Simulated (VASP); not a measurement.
## HfTaNO3 under changes of volume

One of the cells (11.383 Å³/atom); the others are scaled copies at fixed shape and fractional positions:

```
CELL_PARAMETERS angstrom
3.54679 0.00000 0.00000
0.00000 3.61336 0.00000
0.00000 0.00000 5.32931
ATOMIC_POSITIONS crystal
Ta 0.50000 0.50000 0.76067
Hf 0.00000 0.00000 0.23807
O 0.00000 0.50000 0.05921
O 0.50000 0.00000 0.43836
O 0.00000 0.50000 0.57461
N 0.50000 0.00000 0.92908
```

The cell comes from a database or a generator and needn't be the stable form of this composition.

* Program: VASP 6.6.1
* Functional: PBEsol
* Potentials or basis: VASP PAW PBE potentials, release 64 (Ta_pv, Hf_pv, O, N)
* Cutoff: 520 eV
* k mesh: 8 × 8 × 5
* Occupations: fermi-dirac, width 0.05 eV
* Spin: no spin polarisation

```csv
volume (Å³/atom),energy over the lowest point (meV/atom),pressure (GPa),gap on the mesh (eV),largest force (eV/Å)
10.490,8.52,9.2,1.95,0.472
10.714,0.00,2.7,1.91,0.265
10.937,?,?,?,?
11.383,22.20,-12.9,1.80,0.301
11.606,42.90,-17.1,1.76,0.459
11.830,69.12,-20.9,1.73,0.604
```

Task: What does the run at 10.937 Å³/atom give?

Result: Energy over the lowest point 0.01 meV/atom; pressure -3.1 GPa; gap on the mesh 1.87 eV; largest force 0.113 eV/Å.

Worked out: A Birch-Murnaghan fit of order 3 (a polynomial in V^(-2/3)) to the other rows has its minimum at 10.82 Å³/atom with B0 = V·E''(V) = 281 GPa and B' = 4.3 at fixed shape and positions, which overstates the stiffness. It gives 0.04 meV/atom at 10.937 Å³/atom, against the run's 0.01, and -dE/dV = -2.9 GPa, against -3.1. A straight line through the other rows of the gap, of slope -1.84 eV per unit of ln V, gives 1.87 eV, against the run's 1.87.

Energies are extrapolated to zero smearing.

Caveats: the PAW data sets were made with another functional, which shifts forces and pressure a little; spin-orbit coupling is left out, which moves the levels of the heavy elements; an odd mesh through Γ misses points on the zone boundary, where band edges often lie.

Timing: 6 timed runs behind this (PBEsol equation of state; inputs of 6 atoms) took 63 to 70 s of wall time each (median 64 s), on 2 MPI ranks of Intel Xeon Platinum 8259CL (Skylake/Cascade Lake). Launch command: `mpirun -np 2 vasp_std > vasp.out`. The hosts were shared with other jobs.
